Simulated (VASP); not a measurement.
# LaIn (Pm-3m) in VASP: a series of runs

Runs on LaIn. Level: PBEsol. Tasks: single point.

All numbers are computed with VASP 6.6.1; they aren't measurements. Logs are shortened: lines on timing, memory, paths and dates and some standing lists are left out, and cuts for length are marked.

## 1. The crystal as given

Symmetry: Pm-3m, No. 221, cubic system. The conventional cell has a = 3.873 Å, b = 3.873 Å, c = 3.873 Å, α = 90.00°, β = 90.00°, γ = 90.00°. Around La (site symmetry m-3m) lie 8 In at 3.35 Å. Around In (site symmetry m-3m) lie 8 La at 3.35 Å.

The cell comes from a database or a generator and needn't be the stable form of this composition.

## 2. Single point, PBEsol

Input file INCAR:

```
SYSTEM = LaIn
PREC = Accurate ; ENCUT = 520
EDIFF = 1E-7 ; ISMEAR = -1
SIGMA = 0.1 ; LREAL = .False.
LASPH = .True. ; NELM = 60
ALGO = Normal ; ISIF = 2
LWAVE = .False. ; LCHARG = .True.
GGA = PS ; LELF = .True.
LVHAR = .True. ; NBANDS = 19
```

Input file KPOINTS:

```
Automatic mesh
0
Gamma
  7 7 7
  0 0 0
```

Input file POSCAR:

```
LaIn
1.0
    3.8733589020      0.0000000000      0.0000000000
    0.0000000000      3.8733589020      0.0000000000
    0.0000000000      0.0000000000      3.8733589020
La In
1 1
Direct
    0.5000000000      0.5000000000      0.5000000000
    0.0000000000      0.0000000000      0.0000000000
```

Potentials or basis: VASP PAW PBE potentials, release 64 (La, In_d).

The run is started by

```
$ cat potpaw_PBE.64/La/POTCAR potpaw_PBE.64/In_d/POTCAR > POTCAR
$ mpirun -np 1 vasp_std > vasp.out
```

OUTCAR:

```text
SYSTEM = LaIn
   PREC = Accurate
   ENCUT = 520
   EDIFF = 1E-7
   ISMEAR = -1
   LREAL = .False.
   LASPH = .True.
   NELM = 60
   ISIF = 2
   GGA = PS

 ion  position               nearest neighbor table
   1  0.500  0.500  0.500-   2 3.35   2 3.35   2 3.35   2 3.35   2 3.35   2 3.35   2 3.35   2 3.35

   2  0.000  0.000  0.000-   1 3.35   1 3.35   1 3.35   1 3.35   1 3.35   1 3.35   1 3.35   1 3.35

  LATTYP: Found a simple cubic cell.
 ALAT       =     3.8733589020

  Lattice vectors:

 A1 = (   3.8733589020,   0.0000000000,   0.0000000000)
 A2 = (   0.0000000000,   3.8733589020,   0.0000000000)
 A3 = (   0.0000000000,   0.0000000000,   3.8733589020)

Analysis of symmetry for initial positions (statically):
=====================================================================
 Subroutine PRICEL returns:
 Original cell was already a primitive cell.

 Routine SETGRP: Setting up the symmetry group for a
 simple cubic supercell.

 Subroutine GETGRP returns: Found 48 space group operations
[... 9 lines left out ...]

 Routine SETGRP: Setting up the symmetry group for a
 simple cubic supercell.

 Subroutine GETGRP returns: Found 48 space group operations
[... 11 lines left out ...]
                                     Primitive cell

  volume of cell :      58.1117

  direct lattice vectors                    reciprocal lattice vectors
     3.873358902  0.000000000  0.000000000     0.258173855  0.000000000  0.000000000
     0.000000000  3.873358902  0.000000000     0.000000000  0.258173855  0.000000000
     0.000000000  0.000000000  3.873358902     0.000000000  0.000000000  0.258173855

  length of vectors
     3.873358902  3.873358902  3.873358902     0.258173855  0.258173855  0.258173855

  position of ions in fractional coordinates (direct lattice)
     0.500000000  0.500000000  0.500000000
     0.000000000  0.000000000  0.000000000

  ion indices of the primitive-cell ions
   primitive index   ion index
                 1           1
                 2           2

----------------------------------------------------------------------------------------

 KPOINTS: Automatic mesh

Automatic generation of k-mesh.
 Grid dimensions read from file:
 generate k-points for:    7    7    7

 Generating k-lattice:

  Cartesian coordinates                     Fractional coordinates (reciprocal lattice)
     0.036881979  0.000000000  0.000000000     0.142857143  0.000000000  0.000000000
     0.000000000  0.036881979  0.000000000     0.000000000  0.142857143  0.000000000
     0.000000000  0.000000000  0.036881979     0.000000000  0.000000000  0.142857143

  Length of vectors
     0.036881979  0.036881979  0.036881979

  Shift w.r.t. Gamma in fractional coordinates (k-lattice)
     0.000000000  0.000000000  0.000000000

 Subroutine IBZKPT returns following result:
 ===========================================

 Found     20 irreducible k-points:

 Following reciprocal coordinates:
            Coordinates               Weight
  0.000000  0.000000  0.000000      1.000000
  0.142857  0.000000  0.000000      6.000000
  0.285714  0.000000  0.000000      6.000000
  0.428571  0.000000  0.000000      6.000000
  0.142857  0.142857  0.000000     12.000000
  0.285714  0.142857  0.000000     24.000000
[... 12 lines left out ...]
  0.428571  0.428571  0.285714     24.000000
  0.428571  0.428571  0.428571      8.000000
   k-points           NKPTS =     20   k-points in BZ     NKDIM =     20   number of bands    NBANDS=     19
   number of dos      NEDOS =    301   number of ions     NIONS =      2
   total plane-waves  NPLWV =  27000
   dimension x,y,z NGX =    30 NGY =   30 NGZ =   30
   dimension x,y,z NGXF=    60 NGYF=   60 NGZF=   60
   ions per type =               1   1
   NGX,Y,Z   is equivalent  to a cutoff of  12.88, 12.88, 12.88 a.u.
   NGXF,Y,Z  is equivalent  to a cutoff of  25.75, 25.75, 25.75 a.u.
 SYSTEM =  LaIn
   PREC   = accura    normal or accurate (medium, high low for compatibility)
   ISTART =      0    job   : 0-new  1-cont  2-samecut
   ICHARG =      2    charge: 1-file 2-atom 10-const
   ISPIN  =      1    spin polarized calculation?
   LNONCOLLINEAR =      F non collinear calculations
   LSORBIT =      F    spin-orbit coupling
   LASPH  =      T    aspherical Exc in radial PAW
   ENCUT  =  520.0 eV  38.22 Ry    6.18 a.u.   7.20  7.20  7.20*2*pi/ulx,y,z
   NELM   =     60;   NELMIN=  2; NELMDL= -5     # of ELM steps
   EDIFF  = 0.1E-06   stopping-criterion for ELM
   LREAL  =      F    real-space projection
   EDIFFG = 0.1E-05   stopping-criterion for IOM
   NSW    =      0    number of steps for IOM
   IBRION =     -1    ionic relax: 0-MD 1-quasi-New 2-CG
   NFREE  =      0    steps in history (QN), initial steepest desc. (CG)
   ISIF   =      2    stress and relaxation
   ISYM   =      2    0-nonsym 1-usesym 2-fastsym
   POTIM  = 0.5000    time-step for ionic-motion
   TEBEG  =    0.0;   TEEND  =   0.0 temperature during run
   PSTRESS=    0.0 pullay stress
   NELECT =      24.0000    total number of electrons
   NUPDOWN=      -1.0000    fix difference up-down
   EMIN   =  10.00;   EMAX   =-10.00  energy-range for DOS
   EFERMI =   0.00;   METHOD = LEGACY
   ISMEAR =    -1;   SIGMA  =   0.10  broadening in eV -4-tet -1-fermi 0-gaus
   EFERMI_NEDOS =   21; number of points for ismear=-14 and -15
   IALGO  =     38    algorithm
   IMIX   =      4    mixing-type and parameters
     AMIX     =   0.40;   BMIX     =  1.00
     AMIX_MAG =   1.60;   BMIX_MAG =  1.00
  volume/ion in A,a.u.               =      29.06       196.08
  Fermi-wavevector in a.u.,A,eV,Ry     =   1.219151  2.303861 20.222736  1.486329
  Thomas-Fermi vector in A             =   2.354413
   LORBIT       =      0    0 simple, 1 ext, 2 COOP (PROOUT), +10 PAW based schemes
   GGA     = PS    functional components
   LHFCALC =     F    Hartree Fock is set to
   AEXX    =    0.0000 exact exchange contribution
   IVDW    =     0    specifies the selected vdW correction
   LEPSILON=     F    determine dielectric tensor
   LRPA    =     F    only Hartree local field effects (RPA)
 non-spin polarized calculation
  energy-cutoff  :      520.00
  volume of cell :       58.11
 maximum number of plane-waves:      1582
 NGX is ok and might be reduce to    30
   NGX = 15   NGY = 15   NGZ = 15

 number of electron      23.9999988 magnetization

 Free energy of the ion-electron system (eV)
  ---------------------------------------------------
  ext. energy  EPLUGINS =         0.00000000
  ---------------------------------------------------
  free energy    TOTEN  =        -9.40035605 eV

  energy without entropy =       -9.35816264  energy(sigma->0) =       -9.37925934

 E-fermi :   8.3979     XC(G=0): -10.3597

 val. band max:        8.3677119479   @ k =   0.4286   0.4286   0.2857
 cond. band min:       8.4424657990   @ k =   0.4286   0.1429   0.0000
 fundamental gap:      0.0747538511
 Fermi energy:         8.3978517370

 k-point     1 :       0.0000    0.0000    0.0000
  band No.  band energies     occupation
      1     -24.3722      2.00000
      2      -7.8445      2.00000
      3      -7.8445      2.00000
      4      -7.8445      2.00000
      5      -5.7726      2.00000
      6      -5.7726      2.00000
[... 11 lines left out ...]
     18      10.3480      0.00000
     19      10.5682      0.00000

 k-point     2 :       0.1429    0.0000    0.0000
  band No.  band energies     occupation
      1     -24.3630      2.00000
      2      -7.9872      2.00000
      3      -7.8438      2.00000
      4      -7.8438      2.00000
      5      -5.7704      2.00000
      6      -5.7466      2.00000
[... 11 lines left out ...]
     18      10.3559      0.00000
     19      10.5597      0.00000

 k-point     3 :       0.2857    0.0000    0.0000
  band No.  band energies     occupation
      1     -24.3422      2.00000
      2      -8.2864      2.00000
      3      -7.8426      2.00000
      4      -7.8426      2.00000
      5      -5.7656      2.00000
      6      -5.7136      2.00000
[... 11 lines left out ...]
     18      10.3856      0.00000
     19      10.5412      0.00000

 k-point     4 :       0.4286    0.0000    0.0000
  band No.  band energies     occupation
      1     -24.3255      2.00000
      2      -8.5087      2.00000
      3      -7.8418      2.00000
      4      -7.8418      2.00000
      5      -5.7618      2.00000
      6      -5.7117      2.00000
[... 11 lines left out ...]
     18      10.4135      0.00000
     19      10.5288      0.00000

 k-point     5 :       0.1429    0.1429    0.0000
  band No.  band energies     occupation
      1     -24.3539      2.00000
      2      -8.0022      2.00000
      3      -7.9565      2.00000
      4      -7.8391      2.00000
      5      -5.7584      2.00000
      6      -5.7343      2.00000
[... 11 lines left out ...]
     18      10.3794      0.00000
     19      10.5508      0.00000

 k-point     6 :       0.2857    0.1429    0.0000
  band No.  band energies     occupation
      1     -24.3335      2.00000
      2      -8.2685      2.00000
      3      -7.9600      2.00000
      4      -7.8286      2.00000
      5      -5.7522      2.00000
      6      -5.7251      2.00000
[... 11 lines left out ...]
     18      10.3969      0.00000
     19      10.5355      0.00000

 k-point     7 :       0.4286    0.1429    0.0000
  band No.  band energies     occupation
      1     -24.3169      2.00000
      2      -8.4813      2.00000
      3      -7.9490      2.00000
      4      -7.8204      2.00000
      5      -5.7488      2.00000
      6      -5.7205      2.00000
[... 11 lines left out ...]
     18      10.4225      0.00000
     19      10.5297      0.00000

 k-point     8 :       0.2857    0.2857    0.0000
  band No.  band energies     occupation
      1     -24.3137      2.00000
      2      -8.2526      2.00000
      3      -8.1887      2.00000
      4      -7.7967      2.00000
      5      -5.7394      2.00000
      6      -5.7377      2.00000
[... 168 lines left out ...]
 k-point    16 :       0.4286    0.4286    0.1429
  band No.  band energies     occupation
      1     -24.2735      2.00000
      2      -8.3674      2.00000
      3      -8.3591      2.00000
      4      -7.8649      2.00000
      5      -5.7584      2.00000
      6      -5.7288      2.00000
[... 11 lines left out ...]
     18      10.5903      0.00000
     19      10.6777      0.00000

 k-point    17 :       0.2857    0.2857    0.2857
  band No.  band energies     occupation
      1     -24.2856      2.00000
      2      -8.1833      2.00000
      3      -8.1833      2.00000
      4      -8.1774      2.00000
      5      -5.7540      2.00000
      6      -5.6897      2.00000
[... 11 lines left out ...]
     18      10.6103      0.00000
     19      10.6103      0.00000

 k-point    18 :       0.4286    0.2857    0.2857
  band No.  band energies     occupation
      1     -24.2698      2.00000
      2      -8.3787      2.00000
      3      -8.1806      2.00000
      4      -8.1377      2.00000
      5      -5.7501      2.00000
      6      -5.6991      2.00000
[... 11 lines left out ...]
     18      10.5958      0.00000
     19      10.6613      0.00000

 k-point    19 :       0.4286    0.4286    0.2857
  band No.  band energies     occupation
      1     -24.2543      2.00000
      2      -8.3576      2.00000
      3      -8.3574      2.00000
      4      -8.1452      2.00000
      5      -5.7118      2.00000
      6      -5.6752      2.00000
[... 11 lines left out ...]
     18      10.6142      0.00000
     19      10.6538      0.00000

 k-point    20 :       0.4286    0.4286    0.4286
  band No.  band energies     occupation
      1     -24.2387      2.00000
      2      -8.3563      2.00000
      3      -8.3563      2.00000
      4      -8.3455      2.00000
      5      -5.6579      2.00000
      6      -5.6297      2.00000
[... 11 lines left out ...]
     18      10.6324      0.00000
     19      10.6324      0.00000

------------------------ aborting loop because EDIFF is reached ----------------------------------------

  FORCE on cell =-STRESS in cart. coord.  units (eV):
  Direction    XX          YY          ZZ          XY          YZ          ZX
  --------------------------------------------------------------------------------------
  -------------------------------------------------------------------------------------
  Total        0.3228029      0.3228029      0.3228029     -0.0000000     -0.0000000      0.0000000
  in kB        8.8998934      8.8998934      8.8998934     -0.0000000     -0.0000000      0.0000000
  external PRESSURE =       8.8998934 kB  Pullay stress =       0.0000000 kB

 VOLUME and BASIS-vectors are now :
 -----------------------------------------------------------------------------
  energy-cutoff  :      520.00
  volume of cell :       58.11
      direct lattice vectors                 reciprocal lattice vectors
     3.873358902  0.000000000  0.000000000     0.258173855  0.000000000  0.000000000
     0.000000000  3.873358902  0.000000000     0.000000000  0.258173855  0.000000000
     0.000000000  0.000000000  3.873358902     0.000000000  0.000000000  0.258173855

 POSITION                                       TOTAL-FORCE (eV/Angst)
 -----------------------------------------------------------------------------------
      1.93668      1.93668      1.93668         0.000000      0.000000      0.000000
      0.00000      0.00000      0.00000         0.000000      0.000000      0.000000
 -----------------------------------------------------------------------------------
    total drift:                               -0.000000     -0.000000     -0.000000

  FREE ENERGIE OF THE ION-ELECTRON SYSTEM (eV)
  ---------------------------------------------------
  free  energy   TOTEN  =        -9.4003560489 eV

  energy  without entropy=       -9.3581626378  energy(sigma->0) =       -9.37925934
```

It took 54 s on 1 thread of AMD EPYC 7R13, shared host; peak memory 0.16 GiB.

What came out:

| Item | Value |
| --- | --- |
| Free energy | -9.4004 eV |
| Pressure | 0.9 GPa |
| Band gap on the k mesh | none (metal or under the smearing width) |

Caveat: the PAW data sets were made with another functional, which shifts forces and pressure a little. The run has no spin-orbit coupling, so splittings on La are missing.

## 3. Single point, PBEsol

This run uses another cell than the first one, of 29.67 Å³/atom, 1.021 times its volume.

Input file INCAR:

```
PREC     = Accurate       # precision mode
ENCUT    = 520            # plane-wave cutoff, eV
EDIFF    = 1E-6           # SCF threshold, eV
ISMEAR   = -1             # smearing method
SIGMA    = 0.1            # smearing width, eV
LREAL    = False          # projectors in reciprocal space
LASPH    = True           # aspherical terms in the spheres
NELM     = 60             # most SCF steps
ALGO     = Normal         # electronic algorithm
ISIF     = 2              # what is computed and relaxed
LWAVE    = False          # write WAVECAR
LCHARG   = False          # write CHGCAR
GGA      = PS             # functional
NBANDS   = 19             # bands
```

Input file KPOINTS:

```
regular mesh
0
Gamma
  7 7 7
```

Input file POSCAR:

```
LaIn
1.0
    3.9006369761      0.0000000000      0.0000000000
    0.0000000000      3.9006369761      0.0000000000
    0.0000000000      0.0000000000      3.9006369761
La In
1 1
Direct
    0.5000000000      0.5000000000      0.5000000000
    0.0000000000      0.0000000000      0.0000000000
```

Potentials or basis: VASP PAW PBE potentials, release 64 (La, In_d).

The run is started by

```
$ cat potpaw_PBE.64/La/POTCAR potpaw_PBE.64/In_d/POTCAR > POTCAR
$ mpirun -np 1 vasp_std > vasp.out
```

OUTCAR:

```text
PREC = Accurate
   ENCUT = 520
   EDIFF = 1E-6
   ISMEAR = -1
   LREAL = False
   LASPH = True
   NELM = 60
   ISIF = 2
   GGA = PS

 ion  position               nearest neighbor table
   1  0.500  0.500  0.500-   2 3.38   2 3.38   2 3.38   2 3.38   2 3.38   2 3.38   2 3.38   2 3.38

   2  0.000  0.000  0.000-   1 3.38   1 3.38   1 3.38   1 3.38   1 3.38   1 3.38   1 3.38   1 3.38

  LATTYP: Found a simple cubic cell.
 ALAT       =     3.9006369761

  Lattice vectors:

 A1 = (   3.9006369761,   0.0000000000,   0.0000000000)
 A2 = (   0.0000000000,   3.9006369761,   0.0000000000)
 A3 = (   0.0000000000,   0.0000000000,   3.9006369761)

Analysis of symmetry for initial positions (statically):
=====================================================================
 Subroutine PRICEL returns:
 Original cell was already a primitive cell.

 Routine SETGRP: Setting up the symmetry group for a
 simple cubic supercell.

 Subroutine GETGRP returns: Found 48 space group operations
[... 9 lines left out ...]

[... 144 lines left out ...]
  ext. energy  EPLUGINS =         0.00000000
  ---------------------------------------------------
  free energy    TOTEN  =        -9.40298498 eV

  energy without entropy =       -9.35999430  energy(sigma->0) =       -9.38148964

 E-fermi :   8.1749     XC(G=0): -10.2650

 val. band max:        8.1309932025   @ k =   0.4286   0.4286   0.2857
 cond. band min:       8.2273517940   @ k =   0.4286   0.1429   0.0000
 fundamental gap:      0.0963585915
 Fermi energy:         8.1748757294

 k-point     1 :       0.0000    0.0000    0.0000
  band No.  band energies     occupation
      1     -24.6453      2.00000
      2      -8.1226      2.00000
      3      -8.1226      2.00000
      4      -8.1226      2.00000
      5      -5.9767      2.00000
      6      -5.9767      2.00000
[... 417 lines left out ...]
      6      -5.8517      2.00000
[... 11 lines left out ...]
     18      10.3398      0.00000
     19      10.3398      0.00000

------------------------ aborting loop because EDIFF is reached ----------------------------------------

  FORCE on cell =-STRESS in cart. coord.  units (eV):
  Direction    XX          YY          ZZ          XY          YZ          ZX
  --------------------------------------------------------------------------------------
  -------------------------------------------------------------------------------------
  Total       -0.0938030     -0.0938030     -0.0938030     -0.0000000     -0.0000000      0.0000000
  in kB       -2.5323312     -2.5323312     -2.5323312     -0.0000000     -0.0000000      0.0000000
  external PRESSURE =      -2.5323312 kB  Pullay stress =       0.0000000 kB

 VOLUME and BASIS-vectors are now :
 -----------------------------------------------------------------------------
  energy-cutoff  :      520.00
  volume of cell :       59.35
      direct lattice vectors                 reciprocal lattice vectors
     3.900636976  0.000000000  0.000000000     0.256368384  0.000000000  0.000000000
     0.000000000  3.900636976  0.000000000     0.000000000  0.256368384  0.000000000
     0.000000000  0.000000000  3.900636976     0.000000000  0.000000000  0.256368384

 POSITION                                       TOTAL-FORCE (eV/Angst)
 -----------------------------------------------------------------------------------
      1.95032      1.95032      1.95032         0.000000      0.000000      0.000000
      0.00000      0.00000      0.00000         0.000000      0.000000      0.000000
 -----------------------------------------------------------------------------------
    total drift:                               -0.000000     -0.000000     -0.000000

  FREE ENERGIE OF THE ION-ELECTRON SYSTEM (eV)
  ---------------------------------------------------
  free  energy   TOTEN  =        -9.4029849780 eV

  energy  without entropy=       -9.3599942959  energy(sigma->0) =       -9.38148964
```

Wall time 50 s (1 thread of AMD EPYC 7R13, shared host); peak memory 0.16 GiB.

Results:

```yaml
Free_energy: -9.4030 eV
Pressure: -0.3 GPa
Band_gap_on_the_k_mesh: none (metal or under the smearing width)
```

Caveat: the PAW data sets were made with another functional, which shifts forces and pressure a little. Spin-orbit coupling is left out, which matters for the levels of La.
